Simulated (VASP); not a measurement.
# K3GaCl6 (Fm-3m) in VASP: single point with PBEsol

Aim: the single point of K3GaCl6 with PBEsol.

Program: VASP 6.6.1. These are calculated values, not measurements. Logs are shortened: lines on timing, memory, paths and dates and some standing lists are left out, and cuts for length are marked.

### Step 1. Starting point

The structure is cubic, space group Fm-3m (No. 225). The conventional cell has a = 10.682 Å, b = 10.682 Å, c = 10.682 Å, α = 90.00°, β = 90.00°, γ = 90.00°. K (site symmetry -43m) is surrounded by 12 Cl at 3.79 Å. K (site symmetry m-3m) is surrounded by 6 Cl at 2.95 Å. Ga (site symmetry m-3m) has 6 Cl at 2.39 Å as nearest neighbours. Around Cl (site symmetry 4mm) lie 1 Ga at 2.39 Å.

The cell comes from a database or a generator and needn't be the stable form of this composition.

### Step 2. Single point, PBEsol

INCAR

```
  PREC = Accurate
  ENCUT = 520
  EDIFF = 1E-7
  ISMEAR = 0
  SIGMA = 0.01
  LREAL = False
  LASPH = True
  NELM = 80
  ALGO = Normal
  ISIF = 2
  LWAVE = False
  LCHARG = False
  GGA = PS
  NBANDS = 52
```

KPOINTS

```
Automatic mesh
0
Gamma
  3 3 3
```

POSCAR

```
K3GaCl6
1.0
    0.0000000000      5.3410320000      5.3410320000
    5.3410320000      0.0000000000      5.3410320000
    5.3410320000      5.3410320000      0.0000000000
K Ga Cl
3 1 6
Direct
    0.7500000000      0.7500000000      0.7500000000
    0.2500000000      0.2500000000      0.2500000000
    0.5000000000      0.5000000000      0.5000000000
    0.0000000000      0.0000000000      0.0000000000
    0.7764270000      0.2235730000      0.2235730000
    0.2235730000      0.2235730000      0.7764270000
    0.2235730000      0.7764270000      0.7764270000
    0.2235730000      0.7764270000      0.2235730000
    0.7764270000      0.2235730000      0.7764270000
    0.7764270000      0.7764270000      0.2235730000
```

Potentials or basis: VASP PAW PBE potentials, release 64 (K_sv, Ga_d, Cl).

Launch:

```sh
> cat potpaw_PBE.64/K_sv/POTCAR potpaw_PBE.64/Ga_d/POTCAR potpaw_PBE.64/Cl/POTCAR > POTCAR
> mpirun -np 1 vasp_std > vasp.out
```

OUTCAR:

```text
PREC = Accurate
   ENCUT = 520
   EDIFF = 1E-7
   ISMEAR = 0
   LREAL = False
   LASPH = True
   NELM = 80
   ISIF = 2
   GGA = PS

 ion  position               nearest neighbor table
   1  0.750  0.750  0.750-
   2  0.250  0.250  0.250-
   3  0.500  0.500  0.500-   5 2.95   6 2.95   7 2.95   8 2.95   9 2.95  10 2.95
   4  0.000  0.000  0.000-   5 2.39   6 2.39   7 2.39   8 2.39   9 2.39  10 2.39
   5  0.776  0.224  0.224-   4 2.39   3 2.95
   6  0.224  0.224  0.776-   4 2.39   3 2.95
   7  0.224  0.776  0.776-   4 2.39   3 2.95
   8  0.224  0.776  0.224-   4 2.39   3 2.95
   9  0.776  0.224  0.776-   4 2.39   3 2.95
  10  0.776  0.776  0.224-   4 2.39   3 2.95

  LATTYP: Found a face centered cubic cell.
 ALAT       =    10.6820640000

  Lattice vectors:

 A1 = (   0.0000000000,   5.3410320000,   5.3410320000)
 A2 = (   5.3410320000,   0.0000000000,   5.3410320000)
 A3 = (   5.3410320000,   5.3410320000,   0.0000000000)

Analysis of symmetry for initial positions (statically):
=====================================================================
 Subroutine PRICEL returns:
 Original cell was already a primitive cell.

 Routine SETGRP: Setting up the symmetry group for a
 face centered cubic supercell.

 Subroutine GETGRP returns: Found 48 space group operations
 (whereof 48 operations were pure point group operations)
 out of a pool of 48 trial point group operations.

The static configuration has the point symmetry O_h .

Analysis of symmetry for dynamics (positions and initial velocities):
=====================================================================
 Subroutine PRICEL returns:
 Original cell was already a primitive cell.

 Routine SETGRP: Setting up the symmetry group for a
 face centered cubic supercell.

 Subroutine GETGRP returns: Found 48 space group operations
 (whereof 48 operations were pure point group operations)
 out of a pool of 48 trial point group operations.

The dynamic configuration has the point symmetry O_h .

 Subroutine INISYM returns: Found 48 space group operations
 (whereof 48 operations are pure point group operations),
 and found     1 'primitive' translations

----------------------------------------------------------------------------------------

                                     Primitive cell

  volume of cell :     304.7232

  direct lattice vectors                    reciprocal lattice vectors
     0.000000000  5.341032000  5.341032000    -0.093614867  0.093614867  0.093614867
     5.341032000  0.000000000  5.341032000     0.093614867 -0.093614867  0.093614867
     5.341032000  5.341032000  0.000000000     0.093614867  0.093614867 -0.093614867

  length of vectors
     7.553359891  7.553359891  7.553359891     0.162145706  0.162145706  0.162145706

  position of ions in fractional coordinates (direct lattice)
     0.750000000  0.750000000  0.750000000
     0.250000000  0.250000000  0.250000000
     0.500000000  0.500000000  0.500000000
     0.000000000  0.000000000  0.000000000
     0.776427000  0.223573000  0.223573000
     0.223573000  0.223573000  0.776427000
     0.223573000  0.776427000  0.776427000
     0.223573000  0.776427000  0.223573000
     0.776427000  0.223573000  0.776427000
     0.776427000  0.776427000  0.223573000

  ion indices of the primitive-cell ions
   primitive index   ion index
                 1           1
                 2           2
                 3           3
                 4           4
                 5           5
                 6           6
                 7           7
                 8           8
                 9           9
                10          10

----------------------------------------------------------------------------------------

 KPOINTS: Automatic mesh

Automatic generation of k-mesh.
 Grid dimensions read from file:
 generate k-points for:    3    3    3

 Generating k-lattice:

  Cartesian coordinates                     Fractional coordinates (reciprocal lattice)
    -0.031204956  0.031204956  0.031204956     0.333333333  0.000000000  0.000000000
     0.031204956 -0.031204956  0.031204956     0.000000000  0.333333333  0.000000000
     0.031204956  0.031204956 -0.031204956     0.000000000  0.000000000  0.333333333

  Length of vectors
     0.054048569  0.054048569  0.054048569

  Shift w.r.t. Gamma in fractional coordinates (k-lattice)
     0.000000000  0.000000000  0.000000000

 Subroutine IBZKPT returns following result:
 ===========================================

 Found      4 irreducible k-points:

 Following reciprocal coordinates:
            Coordinates               Weight
  0.000000  0.000000  0.000000      1.000000
  0.333333  0.000000  0.000000      8.000000
  0.333333  0.333333  0.000000      6.000000
 -0.333333  0.333333  0.000000     12.000000
   k-points           NKPTS =      4   k-points in BZ     NKDIM =      4   number of bands    NBANDS=     52
   number of dos      NEDOS =    301   number of ions     NIONS =     10
   total plane-waves  NPLWV = 175616
   dimension x,y,z NGX =    56 NGY =   56 NGZ =   56
   dimension x,y,z NGXF=   112 NGYF=  112 NGZF=  112
   ions per type =               3   1   6
   NGX,Y,Z   is equivalent  to a cutoff of  12.33, 12.33, 12.33 a.u.
   NGXF,Y,Z  is equivalent  to a cutoff of  24.65, 24.65, 24.65 a.u.
 SYSTEM =  unknown system
   PREC   = accura    normal or accurate (medium, high low for compatibility)
   ISTART =      0    job   : 0-new  1-cont  2-samecut
   ICHARG =      2    charge: 1-file 2-atom 10-const
   ISPIN  =      1    spin polarized calculation?
   LNONCOLLINEAR =      F non collinear calculations
   LSORBIT =      F    spin-orbit coupling
   LASPH  =      T    aspherical Exc in radial PAW
   ENCUT  =  520.0 eV  38.22 Ry    6.18 a.u.  14.04 14.04 14.04*2*pi/ulx,y,z
   NELM   =     80;   NELMIN=  2; NELMDL= -5     # of ELM steps
   EDIFF  = 0.1E-06   stopping-criterion for ELM
   LREAL  =      F    real-space projection
   EDIFFG = 0.1E-05   stopping-criterion for IOM
   NSW    =      0    number of steps for IOM
   IBRION =     -1    ionic relax: 0-MD 1-quasi-New 2-CG
   NFREE  =      0    steps in history (QN), initial steepest desc. (CG)
   ISIF   =      2    stress and relaxation
   ISYM   =      2    0-nonsym 1-usesym 2-fastsym
   POTIM  = 0.5000    time-step for ionic-motion
   TEBEG  =    0.0;   TEEND  =   0.0 temperature during run
   PSTRESS=    0.0 pullay stress
   NELECT =      82.0000    total number of electrons
   NUPDOWN=      -1.0000    fix difference up-down
   EMIN   =  10.00;   EMAX   =-10.00  energy-range for DOS
   EFERMI =   0.00;   METHOD = LEGACY
   ISMEAR =     0;   SIGMA  =   0.01  broadening in eV -4-tet -1-fermi 0-gaus
   EFERMI_NEDOS =   21; number of points for ismear=-14 and -15
   IALGO  =     38    algorithm
   IMIX   =      4    mixing-type and parameters
     AMIX     =   0.40;   BMIX     =  1.00
     AMIX_MAG =   1.60;   BMIX_MAG =  1.00
  volume/ion in A,a.u.               =      30.47       205.64
  Fermi-wavevector in a.u.,A,eV,Ry     =   1.056925  1.997299 15.198945  1.117091
  Thomas-Fermi vector in A             =   2.192179
   LORBIT       =      0    0 simple, 1 ext, 2 COOP (PROOUT), +10 PAW based schemes
   GGA     = PS    functional components
   LHFCALC =     F    Hartree Fock is set to
   AEXX    =    0.0000 exact exchange contribution
   IVDW    =     0    specifies the selected vdW correction
   LEPSILON=     F    determine dielectric tensor
   LRPA    =     F    only Hartree local field effects (RPA)
 non-spin polarized calculation
 Gauss-broadening in eV      SIGMA  =   0.01
  energy-cutoff  :      520.00
  volume of cell :      304.72
 maximum number of plane-waves:      8216
   NGX = 29   NGY = 29   NGZ = 29

 number of electron      81.9999987 magnetization

 Free energy of the ion-electron system (eV)
  ---------------------------------------------------
  ext. energy  EPLUGINS =         0.00000000
  ---------------------------------------------------
  free energy    TOTEN  =       -34.46340124 eV

  energy without entropy =      -34.46340124  energy(sigma->0) =      -34.46340124

 E-fermi :  -0.9261     XC(G=0):  -7.7523

 val. band max:       -1.0577036426   @ k =   0.0000   0.0000   0.0000
 cond. band min:       2.1920374112   @ k =   0.0000   0.0000   0.0000
 fundamental gap:      3.2497410537
 Fermi energy:        -0.9260527111

 k-point     1 :       0.0000    0.0000    0.0000
  band No.  band energies     occupation
      1     -29.3946      2.00000
      2     -29.3940      2.00000
      3     -28.5227      2.00000
      4     -14.7912      2.00000
      5     -14.7912      2.00000
      6     -14.6734      2.00000
[... 44 lines left out ...]
     51       6.1236      0.00000
     52       6.1236      0.00000

 k-point     2 :       0.3333    0.0000    0.0000
  band No.  band energies     occupation
      1     -29.3944      2.00000
      2     -29.3941      2.00000
      3     -28.5227      2.00000
      4     -14.8036      2.00000
      5     -14.8036      2.00000
      6     -14.6853      2.00000
[... 44 lines left out ...]
     51       6.6635      0.00000
     52       6.7844      0.00000

 k-point     3 :       0.3333    0.3333    0.0000
  band No.  band energies     occupation
      1     -29.3944      2.00000
      2     -29.3941      2.00000
      3     -28.5227      2.00000
      4     -14.8063      2.00000
      5     -14.7906      2.00000
      6     -14.6577      2.00000
[... 44 lines left out ...]
     51       6.8010      0.00000
     52       6.8011      0.00000

 k-point     4 :      -0.3333    0.3333    0.0000
  band No.  band energies     occupation
      1     -29.3943      2.00000
      2     -29.3943      2.00000
      3     -28.5227      2.00000
      4     -14.8034      2.00000
      5     -14.8029      2.00000
      6     -14.6607      2.00000
[... 44 lines left out ...]
     51       6.9273      0.00000
     52       7.2956      0.00000

------------------------ aborting loop because EDIFF is reached ----------------------------------------

  FORCE on cell =-STRESS in cart. coord.  units (eV):
  Direction    XX          YY          ZZ          XY          YZ          ZX
  --------------------------------------------------------------------------------------
  -------------------------------------------------------------------------------------
  Total       -2.3890872     -2.3890872     -2.3890872     -0.0000000     -0.0000000      0.0000000
  in kB      -12.5613710    -12.5613710    -12.5613710     -0.0000000     -0.0000000      0.0000000
  external PRESSURE =     -12.5613710 kB  Pullay stress =       0.0000000 kB

 VOLUME and BASIS-vectors are now :
 -----------------------------------------------------------------------------
  energy-cutoff  :      520.00
  volume of cell :      304.72
      direct lattice vectors                 reciprocal lattice vectors
     0.000000000  5.341032000  5.341032000    -0.093614867  0.093614867  0.093614867
     5.341032000  0.000000000  5.341032000     0.093614867 -0.093614867  0.093614867
     5.341032000  5.341032000  0.000000000     0.093614867  0.093614867 -0.093614867

 POSITION                                       TOTAL-FORCE (eV/Angst)
 -----------------------------------------------------------------------------------
      8.01155      8.01155      8.01155        -0.000000      0.000000     -0.000000
      2.67052      2.67052      2.67052        -0.000000     -0.000000     -0.000000
      5.34103      5.34103      5.34103        -0.000000      0.000000     -0.000000
      0.00000      0.00000      0.00000        -0.000000      0.000000     -0.000000
      2.38822      5.34103      5.34103        -0.172531      0.000000     -0.000000
      5.34103      5.34103      2.38822        -0.000000      0.000000     -0.172531
      8.29384      5.34103      5.34103         0.172531      0.000000     -0.000000
      5.34103      2.38822      5.34103        -0.000000     -0.172531     -0.000000
      5.34103      8.29384      5.34103        -0.000000      0.172531     -0.000000
      5.34103      5.34103      8.29384        -0.000000      0.000000      0.172531
 -----------------------------------------------------------------------------------
    total drift:                               -0.000000      0.000000      0.000000

  FREE ENERGIE OF THE ION-ELECTRON SYSTEM (eV)
  ---------------------------------------------------
  free  energy   TOTEN  =       -34.4634012393 eV

  energy  without entropy=      -34.4634012393  energy(sigma->0) =      -34.46340124
```

Run time: 65 s. Hardware: 1 thread of Intel Xeon 6975P-C (Granite Rapids), shared host; peak memory 0.45 GiB.

What came out:

| Quantity | Value |
| --- | --- |
| Free energy | -34.4634 eV |
| Pressure | -1.3 GPa |
| Largest force | 0.173 eV/Å |
| Band gap on the k mesh | 3.25 eV, direct |

Forces in eV/Å, atoms in the order of the input:
```
K    0.000  0.000  0.000
K    0.000  0.000  0.000
K    0.000  0.000  0.000
Ga   0.000  0.000  0.000
Cl  -0.173  0.000  0.000
Cl   0.000  0.000 -0.173
Cl   0.173  0.000  0.000
Cl   0.000 -0.173  0.000
Cl   0.000  0.173  0.000
Cl   0.000  0.000  0.173
```

Caveat: the PAW data sets were made with another functional, which shifts forces and pressure a little.
